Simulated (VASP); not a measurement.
# CaZn in VASP: notebook, part 2 of 2

VASP 6.6.1. Earlier steps stand in the parts before.

## (4) Single point, PBEsol (one atom moved)

Input file INCAR:

```
SYSTEM = CaZn
ALGO     = Normal         ! electronic algorithm
EDIFF    = 1E-6           ! SCF threshold, eV
ENCUT    = 520            ! plane-wave cutoff, eV
GGA      = PS             ! functional
ISIF     = 2              ! what is computed and relaxed
ISMEAR   = 0              ! smearing method
LASPH    = .TRUE.         ! aspherical terms in the spheres
LCHARG   = .FALSE.        ! write CHGCAR
LREAL    = .FALSE.        ! projectors in reciprocal space
LWAVE    = .FALSE.        ! write WAVECAR
NBANDS   = 18             ! bands
NELM     = 80             ! most SCF steps
PREC     = Accurate       ! precision mode
SIGMA    = 0.1            ! smearing width, eV
```

Input file KPOINTS:

```
k-points
0
G
  10 10 10
  0 0 0
```

Input file POSCAR:

```
CaZn
1.0
    3.6486837200      0.0000000000      0.0000000000
    0.0000000000      3.6486837200      0.0000000000
    0.0000000000      0.0000000000      3.6486837200
Ca Zn
1 1
Direct
    0.0000000000      0.0000000000      0.0000000000
    0.5123332148      0.5000000000      0.5000000000
```

Potentials or basis: VASP PAW PBE potentials, release 64 (Ca_sv, Zn).

On the command line:

```console
$ cat potpaw_PBE.64/Ca_sv/POTCAR potpaw_PBE.64/Zn/POTCAR > POTCAR
$ mpirun -np 1 vasp_std > vasp.out
```

OUTCAR:

```text
SYSTEM = CaZn
   EDIFF = 1E-6
   ENCUT = 520
   GGA = PS
   ISIF = 2
   ISMEAR = 0
   LASPH = .TRUE.
   LREAL = .FALSE.
   NELM = 80
   PREC = Accurate

 ion  position               nearest neighbor table
   1  0.000  0.000  0.000-
   2  0.512  0.500  0.500-

  LATTYP: Found a simple cubic cell.
 ALAT       =     3.6486837200

  Lattice vectors:

 A1 = (   3.6486837200,   0.0000000000,   0.0000000000)
 A2 = (   0.0000000000,   3.6486837200,   0.0000000000)
 A3 = (   0.0000000000,   0.0000000000,   3.6486837200)

Analysis of symmetry for initial positions (statically):
=====================================================================
 Subroutine PRICEL returns:
 Original cell was already a primitive cell.

 Routine SETGRP: Setting up the symmetry group for a
 simple cubic supercell.

 Subroutine GETGRP returns: Found  8 space group operations
 (whereof  8 operations were pure point group operations)
 out of a pool of 48 trial point group operations.

The static configuration has the point symmetry C_4v.

Analysis of symmetry for dynamics (positions and initial velocities):
=====================================================================
 Subroutine PRICEL returns:
 Original cell was already a primitive cell.

 Routine SETGRP: Setting up the symmetry group for a
 simple cubic supercell.

 Subroutine GETGRP returns: Found  8 space group operations
 (whereof  8 operations were pure point group operations)
 out of a pool of 48 trial point group operations.

The dynamic configuration has the point symmetry C_4v.

 Subroutine INISYM returns: Found  8 space group operations
 (whereof  8 operations are pure point group operations),
 and found     1 'primitive' translations

----------------------------------------------------------------------------------------
[... 103 lines left out ...]
   PSTRESS=    0.0 pullay stress
   NELECT =      22.0000    total number of electrons
   NUPDOWN=      -1.0000    fix difference up-down
   EMIN   =  10.00;   EMAX   =-10.00  energy-range for DOS
   EFERMI =   0.00;   METHOD = LEGACY
   ISMEAR =     0;   SIGMA  =   0.10  broadening in eV -4-tet -1-fermi 0-gaus
   EFERMI_NEDOS =   21; number of points for ismear=-14 and -15
   IALGO  =     38    algorithm
   IMIX   =      4    mixing-type and parameters
     AMIX     =   0.40;   BMIX     =  1.00
     AMIX_MAG =   1.60;   BMIX_MAG =  1.00
  volume/ion in A,a.u.               =      24.29       163.90
  Fermi-wavevector in a.u.,A,eV,Ry     =   1.257225  2.375810 21.505552  1.580613
  Thomas-Fermi vector in A             =   2.390894
   LORBIT       =      0    0 simple, 1 ext, 2 COOP (PROOUT), +10 PAW based schemes
   GGA     = PS    functional components
   LHFCALC =     F    Hartree Fock is set to
   AEXX    =    0.0000 exact exchange contribution
   IVDW    =     0    specifies the selected vdW correction
   LEPSILON=     F    determine dielectric tensor
   LRPA    =     F    only Hartree local field effects (RPA)
 non-spin polarized calculation
 Gauss-broadening in eV      SIGMA  =   0.10
  energy-cutoff  :      520.00
  volume of cell :       48.57
 maximum number of plane-waves:      1357
 NGX is ok and might be reduce to    28
   NGX = 13   NGY = 13   NGZ = 13

 number of electron      21.9999994 magnetization

 Free energy of the ion-electron system (eV)
  ---------------------------------------------------
  ext. energy  EPLUGINS =         0.00000000
  ---------------------------------------------------
  free energy    TOTEN  =        -4.14295776 eV

  energy without entropy =       -4.13680720  energy(sigma->0) =       -4.13988248

 E-fermi :   2.3840     XC(G=0):  -9.6226

 val. band max:        2.3784292876   @ k =   0.2000   0.3000   0.2000
 cond. band min:       2.4417438649   @ k =   0.1000   0.5000   0.4000
 fundamental gap:      0.0633145773
 Fermi energy:         2.3839501063

 k-point     1 :       0.0000    0.0000    0.0000
  band No.  band energies     occupation
      1     -38.3867      2.00000
      2     -19.4230      2.00000
      3     -19.4230      2.00000
      4     -19.4230      2.00000
      5      -4.5804      2.00000
      6      -4.5800      2.00000
[... 481 lines left out ...]
      5      -4.5386      2.00000
      6      -4.4785      2.00000
[... 10 lines left out ...]
     17      10.1806      0.00000
     18      11.0441      0.00000

 [... further k-points ...]
[... 5 lines left out ...]
  --------------------------------------------------------------------------------------
  -------------------------------------------------------------------------------------
  Total       -0.2692422     -0.2611198     -0.2611198     -0.0000000      0.0000000      0.0000000
  in kB       -8.8806567     -8.6127462     -8.6127462     -0.0000000      0.0000000      0.0000000
  external PRESSURE =      -8.7020497 kB  Pullay stress =       0.0000000 kB

 VOLUME and BASIS-vectors are now :
 -----------------------------------------------------------------------------
  energy-cutoff  :      520.00
  volume of cell :       48.57
      direct lattice vectors                 reciprocal lattice vectors
     3.648683720  0.000000000  0.000000000     0.274071440  0.000000000  0.000000000
     0.000000000  3.648683720  0.000000000     0.000000000  0.274071440  0.000000000
     0.000000000  0.000000000  3.648683720     0.000000000  0.000000000  0.274071440

 POSITION                                       TOTAL-FORCE (eV/Angst)
 -----------------------------------------------------------------------------------
      0.00000      0.00000      0.00000         0.103832      0.000000     -0.000000
      1.86934      1.82434      1.82434        -0.103832      0.000000      0.000000
 -----------------------------------------------------------------------------------
    total drift:                               -0.001068      0.000000     -0.000019

  FREE ENERGIE OF THE ION-ELECTRON SYSTEM (eV)
  ---------------------------------------------------
  free  energy   TOTEN  =        -4.1429577598 eV

  energy  without entropy=       -4.1368072005  energy(sigma->0) =       -4.13988248
```

Wall time 66 s (1 thread of Intel Xeon Platinum 8259CL at 2.50GHz (Skylake/Cascade Lake), shared host); peak memory 0.25 GiB.

What came out:

```
Free energy            : -4.1430 eV
Pressure               : -0.9 GPa
Largest force          : 0.104 eV/Å
Band gap on the k mesh : zero (bands 11 and 12 overlap by 2.15 eV)
```

Forces on the atoms (eV/Å):
```
Ca   0.104  0.000  0.000
Zn  -0.104  0.000  0.000
```

Caveat: the cell differs from its parent crystal (one atom moved); the PAW data sets were made with another functional, which shifts forces and pressure a little.

## (5) Overview

| task | cell | k mesh | cutoff (eV) | smearing | gap on the mesh (eV) | pressure (GPa) |
| --- | --- | --- | --- | --- | --- | --- |
| single point | a = 3.615 Å, 2 atoms, atomic positions A | 12 × 12 × 12 | 520 | fermi-dirac 0.15 eV | none | 0.1 |
| relaxation of cell and atoms | relaxed from a = 3.612 Å, 2 atoms, atomic positions A | 12 × 12 × 12 | 600 | fermi-dirac 0.15 eV | none | 0.0 |
| single point | a = 3.649 Å, 2 atoms, atomic positions B | 10 × 10 × 10 | 520 | gaussian 0.1 eV | none | -0.9 |

Alike in all rows: level PBEsol; potentials or basis VASP PAW PBE potentials, release 64 (Ca_sv, Zn); no spin polarisation.

Caveats: the PAW data sets were made with another functional, which shifts forces and pressure a little.

Total energies depend on the potentials used, so only differences within one code and one set of settings carry meaning.

The gap in the log of VASP goes by the Fermi energy; the results here count the filled bands.